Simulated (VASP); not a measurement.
# LaIn (Pm-3m) in VASP: notebook

One crystal, LaIn, is run at these levels: PBEsol; tasks: single point.

All numbers are computed with VASP 6.6.1; they aren't measurements. Logs are shortened: lines on timing, memory, paths and dates and some standing lists are left out, and cuts for length are marked.

## (1) Starting point

It takes space group Pm-3m (No. 221, cubic). The conventional cell has a = 3.873 Å, b = 3.873 Å, c = 3.873 Å, α = 90.00°, β = 90.00°, γ = 90.00°. La (site symmetry m-3m) has 8 In at 3.35 Å as nearest neighbours. In (site symmetry m-3m) is surrounded by 8 La at 3.35 Å.

The cell comes from a database or a generator and needn't be the stable form of this composition.

## (2) Single point, PBEsol

INCAR reads:

```
ALGO = Normal
EDIFF = 1E-6
ENCUT = 520
GGA = PS
ISIF = 2
ISMEAR = 1
LASPH = True
LCHARG = False
LREAL = False
LWAVE = False
NBANDS = 19
NELM = 80
PREC = Accurate
SIGMA = 0.1
```

KPOINTS reads:

```
k-points
0
Gamma
  7 7 7
```

POSCAR reads:

```
LaIn
1.0
    3.8733589020      0.0000000000      0.0000000000
    0.0000000000      3.8733589020      0.0000000000
    0.0000000000      0.0000000000      3.8733589020
La In
1 1
Direct
    0.5000000000      0.5000000000      0.5000000000
    0.0000000000      0.0000000000      0.0000000000
```

Potentials or basis: VASP PAW PBE potentials, release 64 (La, In_d).

On the command line:

```console
$ cat potpaw_PBE.64/La/POTCAR potpaw_PBE.64/In_d/POTCAR > POTCAR
$ mpirun -np 1 vasp_std > vasp.out
```

OUTCAR:

```text
EDIFF = 1E-6
   ENCUT = 520
   GGA = PS
   ISIF = 2
   ISMEAR = 1
   LASPH = True
   LREAL = False
   NELM = 80
   PREC = Accurate

 ion  position               nearest neighbor table
   1  0.500  0.500  0.500-   2 3.35   2 3.35   2 3.35   2 3.35   2 3.35   2 3.35   2 3.35   2 3.35

   2  0.000  0.000  0.000-   1 3.35   1 3.35   1 3.35   1 3.35   1 3.35   1 3.35   1 3.35   1 3.35

  LATTYP: Found a simple cubic cell.
 ALAT       =     3.8733589020

  Lattice vectors:

 A1 = (   3.8733589020,   0.0000000000,   0.0000000000)
 A2 = (   0.0000000000,   3.8733589020,   0.0000000000)
 A3 = (   0.0000000000,   0.0000000000,   3.8733589020)

Analysis of symmetry for initial positions (statically):
=====================================================================
 Subroutine PRICEL returns:
 Original cell was already a primitive cell.

 Routine SETGRP: Setting up the symmetry group for a
 simple cubic supercell.

 Subroutine GETGRP returns: Found 48 space group operations
 (whereof 48 operations were pure point group operations)
 out of a pool of 48 trial point group operations.

The static configuration has the point symmetry O_h .

Analysis of symmetry for dynamics (positions and initial velocities):
=====================================================================
 Subroutine PRICEL returns:
 Original cell was already a primitive cell.

 Routine SETGRP: Setting up the symmetry group for a
 simple cubic supercell.

 Subroutine GETGRP returns: Found 48 space group operations
 (whereof 48 operations were pure point group operations)
 out of a pool of 48 trial point group operations.

The dynamic configuration has the point symmetry O_h .

 Subroutine INISYM returns: Found 48 space group operations
 (whereof 48 operations are pure point group operations),
 and found     1 'primitive' translations

----------------------------------------------------------------------------------------

                                     Primitive cell

  volume of cell :      58.1117

  direct lattice vectors                    reciprocal lattice vectors
     3.873358902  0.000000000  0.000000000     0.258173855  0.000000000  0.000000000
     0.000000000  3.873358902  0.000000000     0.000000000  0.258173855  0.000000000
     0.000000000  0.000000000  3.873358902     0.000000000  0.000000000  0.258173855

  length of vectors
     3.873358902  3.873358902  3.873358902     0.258173855  0.258173855  0.258173855

  position of ions in fractional coordinates (direct lattice)
     0.500000000  0.500000000  0.500000000
     0.000000000  0.000000000  0.000000000

  ion indices of the primitive-cell ions
   primitive index   ion index
                 1           1
                 2           2

----------------------------------------------------------------------------------------

 KPOINTS: k-points

Automatic generation of k-mesh.
 Grid dimensions read from file:
 generate k-points for:    7    7    7

 Generating k-lattice:

  Cartesian coordinates                     Fractional coordinates (reciprocal lattice)
     0.036881979  0.000000000  0.000000000     0.142857143  0.000000000  0.000000000
     0.000000000  0.036881979  0.000000000     0.000000000  0.142857143  0.000000000
     0.000000000  0.000000000  0.036881979     0.000000000  0.000000000  0.142857143

  Length of vectors
     0.036881979  0.036881979  0.036881979

  Shift w.r.t. Gamma in fractional coordinates (k-lattice)
     0.000000000  0.000000000  0.000000000

 Subroutine IBZKPT returns following result:
 ===========================================

 Found     20 irreducible k-points:

 Following reciprocal coordinates:
            Coordinates               Weight
  0.000000  0.000000  0.000000      1.000000
  0.142857  0.000000  0.000000      6.000000
  0.285714  0.000000  0.000000      6.000000
  0.428571  0.000000  0.000000      6.000000
  0.142857  0.142857  0.000000     12.000000
  0.285714  0.142857  0.000000     24.000000
[... 12 lines left out ...]
  0.428571  0.428571  0.285714     24.000000
  0.428571  0.428571  0.428571      8.000000
   k-points           NKPTS =     20   k-points in BZ     NKDIM =     20   number of bands    NBANDS=     19
   number of dos      NEDOS =    301   number of ions     NIONS =      2
   total plane-waves  NPLWV =  27000
   dimension x,y,z NGX =    30 NGY =   30 NGZ =   30
   dimension x,y,z NGXF=    60 NGYF=   60 NGZF=   60
   ions per type =               1   1
   NGX,Y,Z   is equivalent  to a cutoff of  12.88, 12.88, 12.88 a.u.
   NGXF,Y,Z  is equivalent  to a cutoff of  25.75, 25.75, 25.75 a.u.
 SYSTEM =  unknown system
   PREC   = accura    normal or accurate (medium, high low for compatibility)
   ISTART =      0    job   : 0-new  1-cont  2-samecut
   ICHARG =      2    charge: 1-file 2-atom 10-const
   ISPIN  =      1    spin polarized calculation?
   LNONCOLLINEAR =      F non collinear calculations
   LSORBIT =      F    spin-orbit coupling
   LASPH  =      T    aspherical Exc in radial PAW
   ENCUT  =  520.0 eV  38.22 Ry    6.18 a.u.   7.20  7.20  7.20*2*pi/ulx,y,z
   NELM   =     80;   NELMIN=  2; NELMDL= -5     # of ELM steps
   EDIFF  = 0.1E-05   stopping-criterion for ELM
   LREAL  =      F    real-space projection
   EDIFFG = 0.1E-04   stopping-criterion for IOM
   NSW    =      0    number of steps for IOM
   IBRION =     -1    ionic relax: 0-MD 1-quasi-New 2-CG
   NFREE  =      0    steps in history (QN), initial steepest desc. (CG)
   ISIF   =      2    stress and relaxation
   ISYM   =      2    0-nonsym 1-usesym 2-fastsym
   POTIM  = 0.5000    time-step for ionic-motion
   TEBEG  =    0.0;   TEEND  =   0.0 temperature during run
   PSTRESS=    0.0 pullay stress
   NELECT =      24.0000    total number of electrons
   NUPDOWN=      -1.0000    fix difference up-down
   EMIN   =  10.00;   EMAX   =-10.00  energy-range for DOS
   EFERMI =   0.00;   METHOD = LEGACY
   ISMEAR =     1;   SIGMA  =   0.10  broadening in eV -4-tet -1-fermi 0-gaus
   EFERMI_NEDOS =   21; number of points for ismear=-14 and -15
   IALGO  =     38    algorithm
   IMIX   =      4    mixing-type and parameters
     AMIX     =   0.40;   BMIX     =  1.00
     AMIX_MAG =   1.60;   BMIX_MAG =  1.00
  volume/ion in A,a.u.               =      29.06       196.08
  Fermi-wavevector in a.u.,A,eV,Ry     =   1.219151  2.303861 20.222736  1.486329
  Thomas-Fermi vector in A             =   2.354413
   LORBIT       =      0    0 simple, 1 ext, 2 COOP (PROOUT), +10 PAW based schemes
   GGA     = PS    functional components
   LHFCALC =     F    Hartree Fock is set to
   AEXX    =    0.0000 exact exchange contribution
   IVDW    =     0    specifies the selected vdW correction
   LEPSILON=     F    determine dielectric tensor
   LRPA    =     F    only Hartree local field effects (RPA)
 non-spin polarized calculation
 Methfessel and Paxton  Order N= 1 SIGMA  =   0.10
  energy-cutoff  :      520.00
  volume of cell :       58.11
 maximum number of plane-waves:      1582
 NGX is ok and might be reduce to    30
   NGX = 15   NGY = 15   NGZ = 15

 number of electron      23.9999988 magnetization

 Free energy of the ion-electron system (eV)
  ---------------------------------------------------
  ext. energy  EPLUGINS =         0.00000000
  ---------------------------------------------------
  free energy    TOTEN  =        -9.37912598 eV

  energy without entropy =       -9.37706635  energy(sigma->0) =       -9.37843943

 E-fermi :   8.3801     XC(G=0): -10.3599

 val. band max:        8.3679859862   @ k =   0.4286   0.4286   0.2857
 cond. band min:       8.4408109569   @ k =   0.4286   0.1429   0.0000
 fundamental gap:      0.0728249707
 Fermi energy:         8.3800547815

 k-point     1 :       0.0000    0.0000    0.0000
  band No.  band energies     occupation
      1     -24.3778      2.00000
      2      -7.8496      2.00000
      3      -7.8496      2.00000
      4      -7.8496      2.00000
      5      -5.7677      2.00000
      6      -5.7677      2.00000
[... 11 lines left out ...]
     18      10.3429     -0.00000
     19      10.5629      0.00000

 k-point     2 :       0.1429    0.0000    0.0000
  band No.  band energies     occupation
      1     -24.3686      2.00000
      2      -7.9922      2.00000
      3      -7.8489      2.00000
      4      -7.8489      2.00000
      5      -5.7655      2.00000
      6      -5.7417      2.00000
[... 11 lines left out ...]
     18      10.3508     -0.00000
     19      10.5544      0.00000

 k-point     3 :       0.2857    0.0000    0.0000
  band No.  band energies     occupation
      1     -24.3479      2.00000
      2      -8.2912      2.00000
      3      -7.8476      2.00000
      4      -7.8476      2.00000
      5      -5.7607      2.00000
      6      -5.7089      2.00000
[... 11 lines left out ...]
     18      10.3805      0.00000
     19      10.5359      0.00000

 k-point     4 :       0.4286    0.0000    0.0000
  band No.  band energies     occupation
      1     -24.3311      2.00000
      2      -8.5134      2.00000
      3      -7.8466      2.00000
      4      -7.8466      2.00000
      5      -5.7568      2.00000
      6      -5.7070      2.00000
[... 11 lines left out ...]
     18      10.4084      0.00000
     19      10.5281      0.00000

 k-point     5 :       0.1429    0.1429    0.0000
  band No.  band energies     occupation
      1     -24.3596      2.00000
      2      -8.0071      2.00000
      3      -7.9616      2.00000
      4      -7.8441      2.00000
      5      -5.7535      2.00000
      6      -5.7294      2.00000
[... 11 lines left out ...]
     18      10.3742     -0.00000
     19      10.5455      0.00000
[... 246 lines left out ...]
      2      -8.1881      2.00000
      3      -8.1881      2.00000
      4      -8.1824      2.00000
      5      -5.7494      2.00000
      6      -5.6851      2.00000
[... 11 lines left out ...]
     18      10.6051      0.00000
     19      10.6051      0.00000

 k-point    18 :       0.4286    0.2857    0.2857
  band No.  band energies     occupation
      1     -24.2755      2.00000
      2      -8.3835      2.00000
      3      -8.1853      2.00000
      4      -8.1427      2.00000
      5      -5.7455      2.00000
      6      -5.6945      2.00000
[... 11 lines left out ...]
     18      10.5905      0.00000
     19      10.6559      0.00000

 k-point    19 :       0.4286    0.4286    0.2857
  band No.  band energies     occupation
      1     -24.2599      2.00000
      2      -8.3624      2.00000
      3      -8.3621      2.00000
      4      -8.1499      2.00000
      5      -5.7074      2.00000
      6      -5.6708      2.00000
[... 11 lines left out ...]
     18      10.6089      0.00000
     19      10.6484      0.00000

 k-point    20 :       0.4286    0.4286    0.4286
  band No.  band energies     occupation
      1     -24.2444      2.00000
      2      -8.3609      2.00000
      3      -8.3609      2.00000
      4      -8.3501      2.00000
      5      -5.6536      2.00000
      6      -5.6254      2.00000
[... 11 lines left out ...]
     18      10.6270      0.00000
     19      10.6270      0.00000

------------------------ aborting loop because EDIFF is reached ----------------------------------------

  FORCE on cell =-STRESS in cart. coord.  units (eV):
  Direction    XX          YY          ZZ          XY          YZ          ZX
  --------------------------------------------------------------------------------------
  -------------------------------------------------------------------------------------
  Total        0.3195293      0.3195293      0.3195293     -0.0000000      0.0000000      0.0000000
  in kB        8.8096368      8.8096368      8.8096368     -0.0000000      0.0000000      0.0000000
  external PRESSURE =       8.8096368 kB  Pullay stress =       0.0000000 kB

 VOLUME and BASIS-vectors are now :
 -----------------------------------------------------------------------------
  energy-cutoff  :      520.00
  volume of cell :       58.11
      direct lattice vectors                 reciprocal lattice vectors
     3.873358902  0.000000000  0.000000000     0.258173855  0.000000000  0.000000000
     0.000000000  3.873358902  0.000000000     0.000000000  0.258173855  0.000000000
     0.000000000  0.000000000  3.873358902     0.000000000  0.000000000  0.258173855

 POSITION                                       TOTAL-FORCE (eV/Angst)
 -----------------------------------------------------------------------------------
      1.93668      1.93668      1.93668         0.000000      0.000000      0.000000
      0.00000      0.00000      0.00000         0.000000      0.000000      0.000000
 -----------------------------------------------------------------------------------
    total drift:                                0.000000     -0.000000     -0.000000

  FREE ENERGIE OF THE ION-ELECTRON SYSTEM (eV)
  ---------------------------------------------------
  free  energy   TOTEN  =        -9.3791259753 eV

  energy  without entropy=       -9.3770663474  energy(sigma->0) =       -9.37843943
```

It took 34 s on 1 thread of Intel Xeon Platinum 8375C at 2.90GHz (Ice Lake), shared host; peak memory 0.19 GiB.

Results:

| Item | Value |
| --- | --- |
| Free energy | -9.3791 eV |
| Pressure | 0.9 GPa |
| Band gap on the k mesh | none (metal or under the smearing width) |

Levels at points of the mesh, in eV from the Fermi level:
| k point | band 10 | band 11 | band 12 | band 13 | band 14 | band 15 |
| --- | --- | --- | --- | --- | --- | --- |
| (0.00, 0.00, 0.00) | -7.14 | -0.53 | -0.53 | 1.60 | 1.60 | 1.60 |

Caveat: the PAW data sets were made with another functional, which shifts forces and pressure a little.

## (3) Single point, PBEsol

This run uses another cell than the first one, of 29.67 Å³/atom, 1.021 times its volume.

INCAR reads:

```
SYSTEM = LaIn
PREC     = Accurate       ! precision mode
ENCUT    = 520            ! plane-wave cutoff, eV
EDIFF    = 1E-6           ! SCF threshold, eV
ISMEAR   = 1              ! smearing method
SIGMA    = 0.1            ! smearing width, eV
LREAL    = .FALSE.        ! projectors in reciprocal space
LASPH    = .TRUE.         ! aspherical terms in the spheres
NELM     = 60             ! most SCF steps
ALGO     = Normal         ! electronic algorithm
ISIF     = 2              ! what is computed and relaxed
LWAVE    = .FALSE.        ! write WAVECAR
LCHARG   = .FALSE.        ! write CHGCAR
GGA      = PS             ! functional
NBANDS   = 19             ! bands
```

KPOINTS reads:

```
regular mesh
0
G
  7 7 7
  0 0 0
```

POSCAR reads:

```
LaIn
1.0
    3.9006369761      0.0000000000      0.0000000000
    0.0000000000      3.9006369761      0.0000000000
    0.0000000000      0.0000000000      3.9006369761
La In
1 1
Direct
    0.5000000000      0.5000000000      0.5000000000
    0.0000000000      0.0000000000      0.0000000000
```

Potentials or basis: VASP PAW PBE potentials, release 64 (La, In_d).

On the command line:

```console
$ cat potpaw_PBE.64/La/POTCAR potpaw_PBE.64/In_d/POTCAR > POTCAR
$ mpirun -np 1 vasp_std > vasp.out
```

Run time: 35 s. Hardware: 1 thread of Intel Xeon Platinum 8375C at 2.90GHz (Ice Lake), shared host; peak memory 0.19 GiB.

Results (log left out):

```
Free energy            : -9.3818 eV
Pressure               : -0.2 GPa
Band gap on the k mesh : none (metal or under the smearing width)
```

Levels at points of the mesh, in eV from the Fermi level:
```
           k point  band 9  band 10  band 11  band 12  band 13  band 14  band 15  band 16
(0.00, 0.00, 0.00)  -14.07    -7.08    -0.50    -0.50     1.56     1.56     1.56     1.91
```

Caveat: the PAW data sets were made with another functional, which shifts forces and pressure a little.

## (4) Single point, PBEsol

This run uses another cell than the first one, of 30.29 Å³/atom, 1.043 times its volume.

INCAR reads:

```
PREC = Accurate ; ENCUT = 520
EDIFF = 1E-6 ; ISMEAR = 1
SIGMA = 0.1 ; LREAL = False
LASPH = True ; NELM = 80
ALGO = Normal ; ISIF = 2
LWAVE = False ; LCHARG = False
GGA = PS ; NBANDS = 19
```

KPOINTS reads:

```
Automatic mesh
0
Gamma
  7 7 7
```

POSCAR reads:

```
LaIn
1.0
    3.9275387709      0.0000000000      0.0000000000
    0.0000000000      3.9275387709      0.0000000000
    0.0000000000      0.0000000000      3.9275387709
La In
1 1
Direct
    0.5000000000      0.5000000000      0.5000000000
    0.0000000000      0.0000000000      0.0000000000
```

On the command line:

```console
$ cat potpaw_PBE.64/La/POTCAR potpaw_PBE.64/In_d/POTCAR > POTCAR
$ mpirun -np 1 vasp_std > vasp.out
```

Wall time 35 s (1 thread of Intel Xeon Platinum 8375C at 2.90GHz (Ice Lake), shared host); peak memory 0.19 GiB.

It converged, with:

* Free energy: -9.3760 eV
* Pressure: -1.3 GPa
* Band gap on the k mesh: none (metal or under the smearing width)

Levels at points of the mesh, in eV from the Fermi level:
| k point | band 8 | band 9 | band 10 | band 11 | band 12 | band 13 | band 14 | band 15 | band 16 | band 17 |
| --- | --- | --- | --- | --- | --- | --- | --- | --- | --- | --- |
| (0.00, 0.00, 0.00) | -14.05 | -14.05 | -7.01 | -0.47 | -0.47 | 1.52 | 1.52 | 1.52 | 1.86 | 1.86 |

Caveat: the PAW data sets were made with another functional, which shifts forces and pressure a little.

## (5) Single point, PBEsol

This run uses another cell than the first one, of 30.91 Å³/atom, 1.064 times its volume.

INCAR reads:

```
SYSTEM = LaIn
ALGO     = Normal         ! electronic algorithm
EDIFF    = 1E-6           ! SCF threshold, eV
ENCUT    = 520            ! plane-wave cutoff, eV
GGA      = PS             ! functional
ISIF     = 2              ! what is computed and relaxed
ISMEAR   = 1              ! smearing method
LASPH    = .TRUE.         ! aspherical terms in the spheres
LCHARG   = .TRUE.         ! write CHGCAR
LELF     = .TRUE.         ! ELF
LREAL    = .FALSE.        ! projectors in reciprocal space
LVHAR    = .TRUE.       
LWAVE    = .FALSE.        ! write WAVECAR
NBANDS   = 19             ! bands
NELM     = 60             ! most SCF steps
PREC     = Accurate       ! precision mode
SIGMA    = 0.1            ! smearing width, eV
```

KPOINTS reads:

```
k-points
0
G
  7 7 7
  0 0 0
```

POSCAR reads:

```
LaIn
1.0
    3.9540770000      0.0000000000      0.0000000000
    0.0000000000      3.9540770000      0.0000000000
    0.0000000000      0.0000000000      3.9540770000
La In
1 1
Direct
    0.5000000000      0.5000000000      0.5000000000
    0.0000000000      0.0000000000      0.0000000000
```

On the command line:

```console
$ cat potpaw_PBE.64/La/POTCAR potpaw_PBE.64/In_d/POTCAR > POTCAR
$ mpirun -np 1 vasp_std > vasp.out
```

It took 37 s on 1 thread of Intel Xeon Platinum 8375C at 2.90GHz (Ice Lake), shared host; peak memory 0.19 GiB.

The run converged. Its results:

- Free energy: -9.3626 eV
- Pressure: -2.2 GPa
- Band gap on the k mesh: none (metal or under the smearing width)

Levels at points of the mesh, in eV from the Fermi level:
| k point | band 8 | band 9 | band 10 | band 11 | band 12 | band 13 | band 14 | band 15 | band 16 | band 17 |
| --- | --- | --- | --- | --- | --- | --- | --- | --- | --- | --- |
| (0.00, 0.00, 0.00) | -14.04 | -14.04 | -6.94 | -0.44 | -0.44 | 1.48 | 1.48 | 1.48 | 1.81 | 1.81 |

Caveat: the PAW data sets were made with another functional, which shifts forces and pressure a little. The run has no spin-orbit coupling, so splittings on La are missing.

## (6) Summary

| cell | gap on the mesh (eV) | pressure (GPa) |
| --- | --- | --- |
| Pm-3m, 29.06 Å³/atom | none | 0.9 |
| Pm-3m, 29.67 Å³/atom | none | -0.2 |
| Pm-3m, 30.29 Å³/atom | none | -1.3 |
| Pm-3m, 30.91 Å³/atom | none | -2.2 |

Alike in all rows: task single point; level PBEsol; potentials or basis VASP PAW PBE potentials, release 64 (La, In_d); no spin polarisation; k mesh 7 × 7 × 7; cutoff (eV) 520; smearing methfessel-paxton 0.1 eV.

Every run on the cell as given and a fine mesh finds a metal.

Caveats: the PAW data sets were made with another functional, which shifts forces and pressure a little.

Absolute energies hang on the potentials; compare differences alone.
